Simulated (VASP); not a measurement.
# Li (I4/mmm) in VASP: further runs, part 2 of 2

VASP 6.6.1. The steps go on from the part before.

**3. Single point, PBE**

INCAR reads:

```
SYSTEM = Li
ALGO = Normal ; EDIFF = 1E-6
ENCUT = 520 ; GGA = PE
ISIF = 2 ; ISMEAR = 0
LASPH = .TRUE. ; LCHARG = .FALSE.
LREAL = .FALSE. ; LWAVE = .FALSE.
NBANDS = 8 ; NELM = 80
PREC = Accurate ; SIGMA = 0.15
```

KPOINTS reads:

```
k-points
0
G
  22 22 22
  0 0 0
```

POSCAR reads:

```
Li
1.0
   -1.7739755820      1.7739755820      1.7030165588
    1.7739755820     -1.7739755820      1.7030165588
    1.7739755820      1.7739755820     -1.7030165588
Li
1
Direct
    0.0000000000      0.0000000000      0.0000000000
```

Potentials or basis: VASP PAW PBE potentials, release 64 (Li_sv).

On the command line:

```
$ cat potpaw_PBE.64/Li_sv/POTCAR > POTCAR
$ mpirun -np 1 vasp_std > vasp.out
```

It took 49 s on 1 thread of AMD EPYC 9R45 (Zen 5), shared host; peak memory 0.19 GiB.

It converged, with:

```
Free energy            : -1.9050 eV
Band gap on the k mesh : none (metal or under the smearing width)
```

Levels at points of the mesh, in eV from the Fermi level:
```csv
k point,band 1,band 2,band 3,band 4,band 5
"(0.00, 0.00, 0.00)",-46.64,-3.50,13.92,13.92,14.18
"(0.50, 0.00, 0.00)",-46.62,0.31,3.15,9.79,11.15
"(0.50, 0.50, 0.00)",-46.62,0.13,2.91,10.33,11.89
"(0.50, 0.50, 0.50)",-46.61,5.03,5.03,5.91,7.25
```

Caveat: the cutoff is under 1.25 times the usual one of these potentials, so pressure, stress and relaxed cells hold a basis-set (Pulay) error.

**4. Single point, PBE**

INCAR reads:

```
PREC = Accurate ; ENCUT = 520
EDIFF = 1E-7 ; ISMEAR = 0
SIGMA = 0.15 ; LREAL = False
LASPH = True ; NELM = 100
ALGO = Fast ; ISIF = 2
LWAVE = False ; LCHARG = False
GGA = PE ; NBANDS = 8
```

KPOINTS reads:

```
Automatic mesh
0
Gamma
  22 22 22
```

POSCAR reads:

```
Li
1.0
   -1.7217692569      1.7217692569      1.8078577198
    1.7217692569     -1.7217692569      1.8078577198
    1.7217692569      1.7217692569     -1.8078577198
Li
1
Direct
    0.0000000000      0.0000000000      0.0000000000
```

Potentials or basis: VASP PAW PBE potentials, release 64 (Li_sv).

On the command line:

```
$ cat potpaw_PBE.64/Li_sv/POTCAR > POTCAR
$ mpirun -np 1 vasp_std > vasp.out
```

OUTCAR:

```text
PREC = Accurate
   ENCUT = 520
   EDIFF = 1E-7
   ISMEAR = 0
   LREAL = False
   LASPH = True
   NELM = 100
   ISIF = 2
   GGA = PE

 ion  position               nearest neighbor table
   1  0.000  0.000  0.000-

  LATTYP: Found a body centered tetragonal cell.
 ALAT       =     3.4435385138
 C/A-ratio  =     1.0500000000

  Lattice vectors:

 A1 = (  -1.7217692569,   1.7217692569,   1.8078577198)
 A2 = (   1.7217692569,  -1.7217692569,   1.8078577198)
 A3 = (   1.7217692569,   1.7217692569,  -1.8078577198)

Analysis of symmetry for initial positions (statically):
=====================================================================
 Subroutine PRICEL returns:
 Original cell was already a primitive cell.

 Routine SETGRP: Setting up the symmetry group for a
 body centered tetragonal supercell.

 Subroutine GETGRP returns: Found 16 space group operations
 (whereof 16 operations were pure point group operations)
 out of a pool of 16 trial point group operations.

The static configuration has the point symmetry D_4h.

Analysis of symmetry for dynamics (positions and initial velocities):
[... 154 lines left out ...]
  ---------------------------------------------------
  free energy    TOTEN  =        -1.90496124 eV

  energy without entropy =       -1.89969041  energy(sigma->0) =       -1.90232583

 E-fermi :   0.4843     XC(G=0):  -6.9094

 val. band max:        0.4816002711   @ k =  -0.1818   0.4545   0.0909
 cond. band min:       0.4871871031   @ k =   0.5000   0.2273  -0.0000
 fundamental gap:      0.0055868321
 Fermi energy:         0.4842997485

 k-point     1 :       0.0000    0.0000    0.0000
  band No.  band energies     occupation
      1     -46.1542      2.00000
      2      -3.0140      2.00000
      3      14.3556      0.00000
      4      14.5483      0.00000
      5      14.5484      0.00000
      6      18.8156      0.00000
      7      18.8156      0.00000
      8      19.6486      0.00000
[... 243 lines left out ...]
 k-point    24 :      -0.4545    0.0455    0.0000
  band No.  band energies     occupation
      1     -46.1395      2.00000
      2       0.2399      1.97880
      3       4.1256      0.00000
      4      10.6229      0.00000
      5      11.8037      0.00000
      6      14.6329      0.00000
      7      17.0031      0.00000
      8      20.8937      0.00000

 [... further k-points ...]
[... 5 lines left out ...]
  --------------------------------------------------------------------------------------
  -------------------------------------------------------------------------------------
  Total       -0.1029266     -0.1029266     -0.1075263      0.0000000     -0.0000000      0.0000000
  in kB       -7.6924415     -7.6924415     -8.0362101      0.0000000     -0.0000000      0.0000000
  external PRESSURE =      -7.8070311 kB  Pullay stress =       0.0000000 kB

 VOLUME and BASIS-vectors are now :
 -----------------------------------------------------------------------------
  energy-cutoff  :      520.00
  volume of cell :       21.44
      direct lattice vectors                 reciprocal lattice vectors
    -1.721769257  1.721769257  1.807857720     0.000000000  0.290398959  0.276570437
     1.721769257 -1.721769257  1.807857720     0.290398959  0.000000000  0.276570437
     1.721769257  1.721769257 -1.807857720     0.290398959  0.290398959  0.000000000

 POSITION                                       TOTAL-FORCE (eV/Angst)
 -----------------------------------------------------------------------------------
      0.00000      0.00000      0.00000         0.000000      0.000000      0.000000
 -----------------------------------------------------------------------------------
    total drift:                                0.000000     -0.000000     -0.000000

  FREE ENERGIE OF THE ION-ELECTRON SYSTEM (eV)
  ---------------------------------------------------
  free  energy   TOTEN  =        -1.9049612381 eV

  energy  without entropy=       -1.8996904131  energy(sigma->0) =       -1.90232583
```

Run time: 90 s. Hardware: 1 thread of AMD EPYC 9R45 (Zen 5), shared host; peak memory 0.19 GiB.

What came out:

```yaml
Free_energy: -1.9050 eV
Band_gap_on_the_k_mesh: none (metal or under the smearing width)
```

Levels at points of the mesh, in eV from the Fermi level:
| k point | band 1 | band 2 | band 3 | band 4 | band 5 | band 6 | band 7 |
| --- | --- | --- | --- | --- | --- | --- | --- |
| (0.00, 0.00, 0.00) | -46.64 | -3.50 | 13.87 | 14.06 | 14.06 | 18.33 | 18.33 |
| (0.50, 0.00, 0.00) | -46.62 | 0.18 | 2.98 | 10.18 | 11.68 | 13.47 | 16.56 |
| (0.50, 0.50, 0.00) | -46.62 | 0.40 | 3.26 | 9.56 | 10.82 | 12.57 | 16.10 |
| (0.50, 0.50, 0.50) | -46.61 | 4.64 | 5.66 | 5.66 | 7.16 | 7.86 | 12.90 |

Caveat: the cutoff is under 1.25 times the usual one of these potentials, so pressure, stress and relaxed cells hold a basis-set (Pulay) error.
